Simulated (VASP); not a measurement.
# RbAu (Pm-3m) in VASP: further runs

Runs on RbAu. Level: PBE. Tasks: single point.

All numbers are computed with VASP 6.6.1; they aren't measurements. Logs are shortened: lines on timing, memory, paths and dates and some standing lists are left out, and cuts for length are marked.

## Step 1: The crystal as given

The structure is cubic, space group Pm-3m (No. 221). Conventional cell: a = 4.098 Å, b = 4.098 Å, c = 4.098 Å, α = 90.00°, β = 90.00°, γ = 90.00°. Rb (site symmetry m-3m) is surrounded by 8 Au at 3.55 Å. Around Au (site symmetry m-3m) lie 8 Rb at 3.55 Å.

## Step 2: Single point, PBE

INCAR reads:

```
SYSTEM = RbAu
PREC = Accurate
ENCUT = 520
EDIFF = 1E-6
ISMEAR = 0
SIGMA = 0.1
LREAL = .FALSE.
LASPH = .TRUE.
NELM = 60
ALGO = Normal
ISIF = 2
LWAVE = .FALSE.
LCHARG = .FALSE.
GGA = PE
NBANDS = 17
```

KPOINTS reads:

```
regular mesh
0
G
  4 4 4
  0 0 0
```

POSCAR reads:

```
RbAu
1.0
    4.0980000000      0.0000000000      0.0000000000
    0.0000000000      4.0980000000      0.0000000000
    0.0000000000      0.0000000000      4.0980000000
Rb Au
1 1
Direct
    0.5000000000      0.5000000000      0.5000000000
    0.0000000000      0.0000000000      0.0000000000
```

Potentials or basis: VASP PAW PBE potentials, release 64 (Rb_sv, Au).

Started as:

```bash
cat potpaw_PBE.64/Rb_sv/POTCAR potpaw_PBE.64/Au/POTCAR > POTCAR
mpirun -np 1 vasp_std > vasp.out
```

OUTCAR:

```text
SYSTEM = RbAu
   PREC = Accurate
   ENCUT = 520
   EDIFF = 1E-6
   ISMEAR = 0
   LREAL = .FALSE.
   LASPH = .TRUE.
   NELM = 60
   ISIF = 2
   GGA = PE

 ion  position               nearest neighbor table
   1  0.500  0.500  0.500-   2 3.55   2 3.55   2 3.55   2 3.55   2 3.55   2 3.55   2 3.55   2 3.55

   2  0.000  0.000  0.000-   1 3.55   1 3.55   1 3.55   1 3.55   1 3.55   1 3.55   1 3.55   1 3.55

  LATTYP: Found a simple cubic cell.
 ALAT       =     4.0980000000

  Lattice vectors:

 A1 = (   4.0980000000,   0.0000000000,   0.0000000000)
 A2 = (   0.0000000000,   4.0980000000,   0.0000000000)
 A3 = (   0.0000000000,   0.0000000000,   4.0980000000)

Analysis of symmetry for initial positions (statically):
=====================================================================
 Subroutine PRICEL returns:
 Original cell was already a primitive cell.

 Routine SETGRP: Setting up the symmetry group for a
 simple cubic supercell.

 Subroutine GETGRP returns: Found 48 space group operations
 (whereof 48 operations were pure point group operations)
 out of a pool of 48 trial point group operations.

The static configuration has the point symmetry O_h .

Analysis of symmetry for dynamics (positions and initial velocities):
=====================================================================
 Subroutine PRICEL returns:
 Original cell was already a primitive cell.

 Routine SETGRP: Setting up the symmetry group for a
 simple cubic supercell.

 Subroutine GETGRP returns: Found 48 space group operations
 (whereof 48 operations were pure point group operations)
 out of a pool of 48 trial point group operations.

The dynamic configuration has the point symmetry O_h .

 Subroutine INISYM returns: Found 48 space group operations
 (whereof 48 operations are pure point group operations),
 and found     1 'primitive' translations

----------------------------------------------------------------------------------------

                                     Primitive cell

  volume of cell :      68.8202

  direct lattice vectors                    reciprocal lattice vectors
     4.098000000  0.000000000  0.000000000     0.244021474  0.000000000  0.000000000
     0.000000000  4.098000000  0.000000000     0.000000000  0.244021474  0.000000000
     0.000000000  0.000000000  4.098000000     0.000000000  0.000000000  0.244021474

  length of vectors
     4.098000000  4.098000000  4.098000000     0.244021474  0.244021474  0.244021474

  position of ions in fractional coordinates (direct lattice)
     0.500000000  0.500000000  0.500000000
     0.000000000  0.000000000  0.000000000

  ion indices of the primitive-cell ions
   primitive index   ion index
                 1           1
                 2           2

----------------------------------------------------------------------------------------

 KPOINTS: regular mesh

Automatic generation of k-mesh.
 Grid dimensions read from file:
 generate k-points for:    4    4    4

 Generating k-lattice:

  Cartesian coordinates                     Fractional coordinates (reciprocal lattice)
     0.061005368  0.000000000  0.000000000     0.250000000  0.000000000  0.000000000
     0.000000000  0.061005368  0.000000000     0.000000000  0.250000000  0.000000000
     0.000000000  0.000000000  0.061005368     0.000000000  0.000000000  0.250000000

  Length of vectors
     0.061005368  0.061005368  0.061005368

  Shift w.r.t. Gamma in fractional coordinates (k-lattice)
     0.000000000  0.000000000  0.000000000

 Subroutine IBZKPT returns following result:
 ===========================================

 Found     10 irreducible k-points:

 Following reciprocal coordinates:
            Coordinates               Weight
  0.000000  0.000000  0.000000      1.000000
  0.250000  0.000000  0.000000      6.000000
  0.500000  0.000000  0.000000      3.000000
  0.250000  0.250000  0.000000     12.000000
  0.500000  0.250000  0.000000     12.000000
  0.500000  0.500000  0.000000      3.000000
  0.250000  0.250000  0.250000      8.000000
  0.500000  0.250000  0.250000     12.000000
  0.500000  0.500000  0.250000      6.000000
  0.500000  0.500000  0.500000      1.000000
   k-points           NKPTS =     10   k-points in BZ     NKDIM =     10   number of bands    NBANDS=     17
   number of dos      NEDOS =    301   number of ions     NIONS =      2
   total plane-waves  NPLWV =  27000
   dimension x,y,z NGX =    30 NGY =   30 NGZ =   30
   dimension x,y,z NGXF=    60 NGYF=   60 NGZF=   60
   ions per type =               1   1
   NGX,Y,Z   is equivalent  to a cutoff of  12.17, 12.17, 12.17 a.u.
   NGXF,Y,Z  is equivalent  to a cutoff of  24.34, 24.34, 24.34 a.u.
 SYSTEM =  RbAu
   PREC   = accura    normal or accurate (medium, high low for compatibility)
   ISTART =      0    job   : 0-new  1-cont  2-samecut
   ICHARG =      2    charge: 1-file 2-atom 10-const
   ISPIN  =      1    spin polarized calculation?
   LNONCOLLINEAR =      F non collinear calculations
   LSORBIT =      F    spin-orbit coupling
   LASPH  =      T    aspherical Exc in radial PAW
   ENCUT  =  520.0 eV  38.22 Ry    6.18 a.u.   7.62  7.62  7.62*2*pi/ulx,y,z
   NELM   =     60;   NELMIN=  2; NELMDL= -5     # of ELM steps
   EDIFF  = 0.1E-05   stopping-criterion for ELM
   LREAL  =      F    real-space projection
   EDIFFG = 0.1E-04   stopping-criterion for IOM
   NSW    =      0    number of steps for IOM
   IBRION =     -1    ionic relax: 0-MD 1-quasi-New 2-CG
   NFREE  =      0    steps in history (QN), initial steepest desc. (CG)
   ISIF   =      2    stress and relaxation
   ISYM   =      2    0-nonsym 1-usesym 2-fastsym
   POTIM  = 0.5000    time-step for ionic-motion
   TEBEG  =    0.0;   TEEND  =   0.0 temperature during run
   PSTRESS=    0.0 pullay stress
   NELECT =      20.0000    total number of electrons
   NUPDOWN=      -1.0000    fix difference up-down
   EMIN   =  10.00;   EMAX   =-10.00  energy-range for DOS
   EFERMI =   0.00;   METHOD = LEGACY
   ISMEAR =     0;   SIGMA  =   0.10  broadening in eV -4-tet -1-fermi 0-gaus
   EFERMI_NEDOS =   21; number of points for ismear=-14 and -15
   IALGO  =     38    algorithm
   IMIX   =      4    mixing-type and parameters
     AMIX     =   0.40;   BMIX     =  1.00
     AMIX_MAG =   1.60;   BMIX_MAG =  1.00
  volume/ion in A,a.u.               =      34.41       232.21
  Fermi-wavevector in a.u.,A,eV,Ry     =   1.084375  2.049172 15.998674  1.175869
  Thomas-Fermi vector in A             =   2.220464
   LORBIT       =      0    0 simple, 1 ext, 2 COOP (PROOUT), +10 PAW based schemes
   GGA     = PE    functional components
   LHFCALC =     F    Hartree Fock is set to
   AEXX    =    0.0000 exact exchange contribution
   IVDW    =     0    specifies the selected vdW correction
   LEPSILON=     F    determine dielectric tensor
   LRPA    =     F    only Hartree local field effects (RPA)
 non-spin polarized calculation
 Gauss-broadening in eV      SIGMA  =   0.10
  energy-cutoff  :      520.00
  volume of cell :       68.82
 maximum number of plane-waves:      1863
   NGX = 15   NGY = 15   NGZ = 15

 number of electron      19.9999995 magnetization

 Free energy of the ion-electron system (eV)
  ---------------------------------------------------
  ext. energy  EPLUGINS =         0.00000000
  ---------------------------------------------------
  free energy    TOTEN  =        -4.66196718 eV

  energy without entropy =       -4.66111276  energy(sigma->0) =       -4.66153997

 E-fermi :   2.1219     XC(G=0):  -8.4668

 val. band max:        2.0298193672   @ k =   0.5000   0.5000   0.5000
 cond. band min:       2.2528047708   @ k =   0.5000   0.0000   0.0000
 fundamental gap:      0.2229854036
 Fermi energy:         2.1219412829

 k-point     1 :       0.0000    0.0000    0.0000
  band No.  band energies     occupation
      1     -25.0612      2.00000
      2      -9.0403      2.00000
      3      -9.0403      2.00000
      4      -9.0403      2.00000
      5      -1.9160      2.00000
      6      -1.0179      2.00000
[... 9 lines left out ...]
     16      10.8336      0.00000
     17      10.8412      0.00000

 k-point     2 :       0.2500    0.0000    0.0000
  band No.  band energies     occupation
      1     -25.0501      2.00000
      2      -9.2649      2.00000
      3      -9.0268      2.00000
      4      -9.0268      2.00000
      5      -1.2432      2.00000
      6      -0.9673      2.00000
[... 9 lines left out ...]
     16      10.7326      0.00000
     17      12.0363      0.00000

 k-point     3 :       0.5000    0.0000    0.0000
  band No.  band energies     occupation
      1     -25.0390      2.00000
      2      -9.4719      2.00000
      3      -9.0132      2.00000
      4      -9.0132      2.00000
      5      -0.9155      2.00000
      6      -0.8148      2.00000
[... 9 lines left out ...]
     16      11.5823      0.00000
     17      12.1918      0.00000

 k-point     4 :       0.2500    0.2500    0.0000
  band No.  band energies     occupation
      1     -25.0395      2.00000
      2      -9.2514      2.00000
      3      -9.2058      2.00000
      4      -9.0084      2.00000
      5      -1.0290      2.00000
      6      -0.7687      2.00000
[... 9 lines left out ...]
     16       9.9503      0.00000
     17      10.4537      0.00000

 k-point     5 :       0.5000    0.2500    0.0000
  band No.  band energies     occupation
      1     -25.0289      2.00000
      2      -9.4175      2.00000
      3      -9.1922      2.00000
      4      -8.9897      2.00000
      5      -0.9614      2.00000
      6      -0.7936      2.00000
[... 9 lines left out ...]
     16      11.1891      0.00000
     17      11.3891      0.00000

 k-point     6 :       0.5000    0.5000    0.0000
  band No.  band energies     occupation
      1     -25.0187      2.00000
      2      -9.3618      2.00000
      3      -9.3618      2.00000
      4      -8.9660      2.00000
      5      -1.0619      2.00000
      6      -0.9576      2.00000
[... 9 lines left out ...]
     16      10.2849      0.00000
     17      10.7922      0.00000

 k-point     7 :       0.2500    0.2500    0.2500
  band No.  band energies     occupation
      1     -25.0291      2.00000
      2      -9.2231      2.00000
      3      -9.1884      2.00000
      4      -9.1884      2.00000
      5      -0.7307      2.00000
      6      -0.6607      2.00000
[... 9 lines left out ...]
     16      10.5139      0.00000
     17      12.3820      0.00000

 k-point     8 :       0.5000    0.2500    0.2500
  band No.  band energies     occupation
      1     -25.0187      2.00000
      2      -9.3802      2.00000
      3      -9.1712      2.00000
      4      -9.1709      2.00000
      5      -0.8148      2.00000
      6      -0.6737      2.00000
[... 9 lines left out ...]
     16       9.8055      0.00000
     17      12.0123      0.00000

 k-point     9 :       0.5000    0.5000    0.2500
  band No.  band energies     occupation
      1     -25.0086      2.00000
      2      -9.3425      2.00000
      3      -9.3425      2.00000
      4      -9.1496      2.00000
      5      -0.8147      2.00000
      6      -0.6972      2.00000
[... 9 lines left out ...]
     16       9.7812      0.00000
     17      12.1213      0.00000

 k-point    10 :       0.5000    0.5000    0.5000
  band No.  band energies     occupation
      1     -24.9984      2.00000
      2      -9.3230      2.00000
      3      -9.3230      2.00000
      4      -9.3230      2.00000
      5      -0.6891      2.00000
      6      -0.6891      2.00000
[... 9 lines left out ...]
     16      10.2255      0.00000
     17      12.2359      0.00000

------------------------ aborting loop because EDIFF is reached ----------------------------------------

  FORCE on cell =-STRESS in cart. coord.  units (eV):
  Direction    XX          YY          ZZ          XY          YZ          ZX
  --------------------------------------------------------------------------------------
  -------------------------------------------------------------------------------------
  Total        0.5203125      0.5203125      0.5203125      0.0000000      0.0000000      0.0000000
  in kB       12.1132015     12.1132015     12.1132015      0.0000000      0.0000000      0.0000000
  external PRESSURE =      12.1132015 kB  Pullay stress =       0.0000000 kB

 VOLUME and BASIS-vectors are now :
 -----------------------------------------------------------------------------
  energy-cutoff  :      520.00
  volume of cell :       68.82
      direct lattice vectors                 reciprocal lattice vectors
     4.098000000  0.000000000  0.000000000     0.244021474  0.000000000  0.000000000
     0.000000000  4.098000000  0.000000000     0.000000000  0.244021474  0.000000000
     0.000000000  0.000000000  4.098000000     0.000000000  0.000000000  0.244021474

 POSITION                                       TOTAL-FORCE (eV/Angst)
 -----------------------------------------------------------------------------------
      2.04900      2.04900      2.04900         0.000000      0.000000      0.000000
      0.00000      0.00000      0.00000         0.000000      0.000000      0.000000
 -----------------------------------------------------------------------------------
    total drift:                                0.000000      0.000000     -0.000000

  FREE ENERGIE OF THE ION-ELECTRON SYSTEM (eV)
  ---------------------------------------------------
  free  energy   TOTEN  =        -4.6619671799 eV

  energy  without entropy=       -4.6611127646  energy(sigma->0) =       -4.66153997
```

Wall time 7.7 s (1 thread of Intel Xeon Platinum 8488C (Sapphire Rapids), shared host); peak memory 0.16 GiB.

What came out:

```yaml
Free_energy: -4.6620 eV
Pressure: 1.2 GPa
Band_gap_on_the_k_mesh: 0.22 eV, indirect (least direct gap 1.62 eV)
```

Caveat: spin-orbit coupling is left out, which moves the levels of the heavy elements. A k mesh can miss the band edges.

## Step 3: Single point, PBE

This run uses another cell than the first one, of 36.92 Å³/atom, 1.073 times its volume.

INCAR reads:

```
SYSTEM = RbAu
PREC = Accurate
ENCUT = 520
EDIFF = 1E-6
ISMEAR = 0
SIGMA = 0.01
LREAL = .False.
LASPH = .True.
NELM = 100
ALGO = Normal
ISIF = 2
LWAVE = .False.
LCHARG = .False.
GGA = PE
NBANDS = 17
```

KPOINTS reads:

```
regular mesh
0
Gamma
  10 10 10
  0 0 0
```

POSCAR reads:

```
RbAu
1.0
    4.1952331359      0.0000000000      0.0000000000
    0.0000000000      4.1952331359      0.0000000000
    0.0000000000      0.0000000000      4.1952331359
Rb Au
1 1
Direct
    0.5000000000      0.5000000000      0.5000000000
    0.0000000000      0.0000000000      0.0000000000
```

Potentials or basis: VASP PAW PBE potentials, release 64 (Rb_sv, Au).

Started as:

```bash
cat potpaw_PBE.64/Rb_sv/POTCAR potpaw_PBE.64/Au/POTCAR > POTCAR
mpirun -np 1 vasp_std > vasp.out
```

Wall time 23 s (1 thread of Intel Xeon 6975P-C (Granite Rapids), shared host); peak memory 0.22 GiB.

It converged, with:

* Free energy: -4.7080 eV
* Pressure: 0.0 GPa
* Band gap on the k mesh: 0.41 eV, indirect (least direct gap 1.85 eV)

Levels at points of the mesh, in eV from the valence-band top:
| k point | band 8 | band 9 | band 10 | band 11 | band 12 | band 13 |
| --- | --- | --- | --- | --- | --- | --- |
| (0.00, 0.00, 0.00) | -2.35 | -2.35 | -2.35 | 4.72 | 4.72 | 6.18 |
| (0.50, 0.00, 0.00) | -2.42 | -2.32 | -1.50 | 0.41 | 4.75 | 4.92 |
| (0.50, 0.50, 0.00) | -2.51 | -2.13 | -1.20 | 2.61 | 2.61 | 4.57 |
| (0.50, 0.50, 0.50) | -2.12 | -2.12 | 0.00 | 1.85 | 1.85 | 1.85 |

Caveat: spin-orbit coupling is left out, which moves the levels of the heavy elements. A k mesh can miss the band edges.
